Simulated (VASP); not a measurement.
# ScIr (Pm-3m) in VASP: further runs

The runs below take ScIr through single point, with r2SCAN.

All numbers are computed with VASP 6.6.1; they aren't measurements. Logs are shortened: lines on timing, memory, paths and dates and some standing lists are left out, and cuts for length are marked.

**1. Starting point**

Symmetry: Pm-3m, No. 221, cubic system. Conventional cell: a = 3.206 Å, b = 3.206 Å, c = 3.206 Å, α = 90.00°, β = 90.00°, γ = 90.00°. Sc (site symmetry m-3m) is surrounded by 8 Ir at 2.78 Å. Ir (site symmetry m-3m) is surrounded by 8 Sc at 2.78 Å.

**2. Single point, r2SCAN**

Input file POSCAR:

```
ScIr
1.0
    3.2060000000      0.0000000000      0.0000000000
    0.0000000000      3.2060000000      0.0000000000
    0.0000000000      0.0000000000      3.2060000000
Sc Ir
1 1
Direct
    0.5000000000      0.5000000000      0.5000000000
    0.0000000000      0.0000000000      0.0000000000
```

Input file INCAR.step1:

```
SYSTEM = ScIr
PREC = Accurate
ENCUT = 520
ISMEAR = -1
SIGMA = 0.15
LREAL = .FALSE.
LASPH = .TRUE.
NELM = 100
NBANDS = 17
GGA = PE
ALGO = Normal
EDIFF = 1E-4
LWAVE = .TRUE.
LCHARG = .FALSE.
```

Input file INCAR.step2:

```
SYSTEM = ScIr
PREC = Accurate
ENCUT = 520
EDIFF = 1E-6
ISMEAR = -1
SIGMA = 0.15
LREAL = .FALSE.
LASPH = .TRUE.
NELM = 100
ALGO = Normal
ISIF = 2
LWAVE = .FALSE.
LCHARG = .TRUE.
METAGGA = R2SCAN
LMIXTAU = .TRUE.
LELF = .TRUE.
LVHAR = .TRUE.
NBANDS = 17
ISTART = 1
```

Input file KPOINTS:

```
Automatic mesh
0
G
  7 7 7
  0 0 0
```

Potentials or basis: VASP PAW PBE potentials, release 64 (Sc_sv, Ir).

On the command line:

```bash
cat potpaw_PBE.64/Sc_sv/POTCAR potpaw_PBE.64/Ir/POTCAR > POTCAR
cp INCAR.step1 INCAR
mpirun -np 1 vasp_std > vasp.out
cp INCAR.step2 INCAR
mpirun -np 1 vasp_std > vasp.out
```

OUTCAR:

```text
SYSTEM = ScIr
   PREC = Accurate
   ENCUT = 520
   EDIFF = 1E-6
   ISMEAR = -1
   LREAL = .FALSE.
   LASPH = .TRUE.
   NELM = 100
   ISIF = 2
   METAGGA = R2SCAN
   ISTART = 1

 ion  position               nearest neighbor table
   1  0.500  0.500  0.500-   2 2.78   2 2.78   2 2.78   2 2.78   2 2.78   2 2.78   2 2.78   2 2.78

   2  0.000  0.000  0.000-   1 2.78   1 2.78   1 2.78   1 2.78   1 2.78   1 2.78   1 2.78   1 2.78

  LATTYP: Found a simple cubic cell.
 ALAT       =     3.2060000000

  Lattice vectors:

 A1 = (   3.2060000000,   0.0000000000,   0.0000000000)
 A2 = (   0.0000000000,   3.2060000000,   0.0000000000)
 A3 = (   0.0000000000,   0.0000000000,   3.2060000000)

Analysis of symmetry for initial positions (statically):
=====================================================================
 Subroutine PRICEL returns:
 Original cell was already a primitive cell.

 Routine SETGRP: Setting up the symmetry group for a
 simple cubic supercell.

 Subroutine GETGRP returns: Found 48 space group operations
 (whereof 48 operations were pure point group operations)
 out of a pool of 48 trial point group operations.

The static configuration has the point symmetry O_h .

Analysis of symmetry for dynamics (positions and initial velocities):
=====================================================================
 Subroutine PRICEL returns:
 Original cell was already a primitive cell.

 Routine SETGRP: Setting up the symmetry group for a
 simple cubic supercell.

 Subroutine GETGRP returns: Found 48 space group operations
 (whereof 48 operations were pure point group operations)
 out of a pool of 48 trial point group operations.

The dynamic configuration has the point symmetry O_h .

 Subroutine INISYM returns: Found 48 space group operations
 (whereof 48 operations are pure point group operations),
 and found     1 'primitive' translations

----------------------------------------------------------------------------------------

                                     Primitive cell

  volume of cell :      32.9527

  direct lattice vectors                    reciprocal lattice vectors
     3.206000000  0.000000000  0.000000000     0.311915159  0.000000000  0.000000000
     0.000000000  3.206000000  0.000000000     0.000000000  0.311915159  0.000000000
     0.000000000  0.000000000  3.206000000     0.000000000  0.000000000  0.311915159

[... 76 lines left out ...]
   ENCUT  =  520.0 eV  38.22 Ry    6.18 a.u.   5.96  5.96  5.96*2*pi/ulx,y,z
   NELM   =    100;   NELMIN=  2; NELMDL=  0     # of ELM steps
   EDIFF  = 0.1E-05   stopping-criterion for ELM
   LREAL  =      F    real-space projection
   EDIFFG = 0.1E-04   stopping-criterion for IOM
   NSW    =      0    number of steps for IOM
   IBRION =     -1    ionic relax: 0-MD 1-quasi-New 2-CG
   NFREE  =      0    steps in history (QN), initial steepest desc. (CG)
   ISIF   =      2    stress and relaxation
   ISYM   =      2    0-nonsym 1-usesym 2-fastsym
   POTIM  = 0.5000    time-step for ionic-motion
   TEBEG  =    0.0;   TEEND  =   0.0 temperature during run
   PSTRESS=    0.0 pullay stress
   NELECT =      20.0000    total number of electrons
   NUPDOWN=      -1.0000    fix difference up-down
   EMIN   =  10.00;   EMAX   =-10.00  energy-range for DOS
   EFERMI =   0.00;   METHOD = LEGACY
   ISMEAR =    -1;   SIGMA  =   0.15  broadening in eV -4-tet -1-fermi 0-gaus
   EFERMI_NEDOS =   21; number of points for ismear=-14 and -15
   IALGO  =     38    algorithm
   IMIX   =      4    mixing-type and parameters
     AMIX     =   0.40;   BMIX     =  1.00
     AMIX_MAG =   1.60;   BMIX_MAG =  1.00
  volume/ion in A,a.u.               =      16.48       111.19
  Fermi-wavevector in a.u.,A,eV,Ry     =   1.386079  2.619309 26.139716  1.921215
  Thomas-Fermi vector in A             =   2.510429
   LORBIT       =      0    0 simple, 1 ext, 2 COOP (PROOUT), +10 PAW based schemes
   METAGGA = R2SCAN    functional components
   LHFCALC =     F    Hartree Fock is set to
   AEXX    =    0.0000 exact exchange contribution
   IVDW    =     0    specifies the selected vdW correction
   LEPSILON=     F    determine dielectric tensor
   LRPA    =     F    only Hartree local field effects (RPA)
 non-spin polarized calculation
  energy-cutoff  :      520.00
  volume of cell :       32.95
 maximum number of plane-waves:       903
 NGX is ok and might be reduce to    24
   NGX = 11   NGY = 11   NGZ = 11

 number of electron      20.0000008 magnetization

 Free energy of the ion-electron system (eV)
  ---------------------------------------------------
  ext. energy  EPLUGINS =         0.00000000
  ---------------------------------------------------
  free energy    TOTEN  =       -66.10304175 eV

  energy without entropy =      -66.09351671  energy(sigma->0) =      -66.09827923

 E-fermi :   7.1726     XC(G=0): -13.3537

 val. band max:        6.7376304409   @ k =   0.4286   0.4286   0.0000
 cond. band min:       7.7152938620   @ k =   0.4286   0.4286   0.4286
 fundamental gap:      0.9776634211
 Fermi energy:         7.1726456996

 k-point     1 :       0.0000    0.0000    0.0000
  band No.  band energies     occupation
      1     -44.0646      2.00000
      2     -21.6258      2.00000
      3     -21.6258      2.00000
      4     -21.6258      2.00000
      5      -1.1005      2.00000
      6       2.1654      2.00000
[... 377 lines left out ...]
      4     -21.8439      2.00000
      5       3.2550      2.00000
      6       3.4302      2.00000
[... 9 lines left out ...]
     16      15.7846      0.00000
     17      16.9465      0.00000

------------------------ aborting loop because EDIFF is reached ----------------------------------------

  FORCE on cell =-STRESS in cart. coord.  units (eV):
  Direction    XX          YY          ZZ          XY          YZ          ZX
  --------------------------------------------------------------------------------------
  -------------------------------------------------------------------------------------
  Total        0.4052013      0.4052013      0.4052013      0.0000000      0.0000000     -0.0000000
  in kB       19.7011176     19.7011176     19.7011176      0.0000000      0.0000000     -0.0000000
  external PRESSURE =      19.7011176 kB  Pullay stress =       0.0000000 kB

 VOLUME and BASIS-vectors are now :
 -----------------------------------------------------------------------------
  energy-cutoff  :      520.00
  volume of cell :       32.95
      direct lattice vectors                 reciprocal lattice vectors
     3.206000000  0.000000000  0.000000000     0.311915159  0.000000000  0.000000000
     0.000000000  3.206000000  0.000000000     0.000000000  0.311915159  0.000000000
     0.000000000  0.000000000  3.206000000     0.000000000  0.000000000  0.311915159

 POSITION                                       TOTAL-FORCE (eV/Angst)
 -----------------------------------------------------------------------------------
      1.60300      1.60300      1.60300         0.000000      0.000000      0.000000
      0.00000      0.00000      0.00000         0.000000      0.000000      0.000000
 -----------------------------------------------------------------------------------
    total drift:                                0.000000      0.000000     -0.000000

  FREE ENERGIE OF THE ION-ELECTRON SYSTEM (eV)
  ---------------------------------------------------
  free  energy   TOTEN  =       -66.1030417493 eV

  energy  without entropy=      -66.0935167136  energy(sigma->0) =      -66.09827923
```

OUTCAR.step1:

```text
SYSTEM = ScIr
   PREC = Accurate
   ENCUT = 520
   ISMEAR = -1
   LREAL = .FALSE.
   LASPH = .TRUE.
[... 616 lines left out ...]
      1.60300      1.60300      1.60300         0.000000      0.000000      0.000000
      0.00000      0.00000      0.00000         0.000000      0.000000      0.000000
 -----------------------------------------------------------------------------------
    total drift:                                0.000000      0.000000     -0.000000

  FREE ENERGIE OF THE ION-ELECTRON SYSTEM (eV)
  ---------------------------------------------------
  free  energy   TOTEN  =       -17.2202603063 eV

  energy  without entropy=      -17.2059030516  energy(sigma->0) =      -17.21308168
```

It took 24 s on 1 thread of Intel Xeon 6975P-C, shared host; peak memory 0.15 GiB.

What came out:

* Free energy: -66.1030 eV
* Pressure: 2.0 GPa
* Band gap on the k mesh: 0.98 eV, indirect (least direct gap 1.78 eV)

Levels at points of the mesh, in eV from the valence-band top:
```
           k point  band 8  band 9  band 10  band 11  band 12  band 13
(0.00, 0.00, 0.00)   -1.42   -1.42    -1.42     3.09     3.09     5.12
```

Caveat: the PAW data sets were made with another functional, which shifts forces and pressure a little; spin-orbit coupling is left out, which moves the levels of the heavy elements; an odd mesh through Γ misses points on the zone boundary, where band edges often lie.

(Part 1 of 2 ends here.)
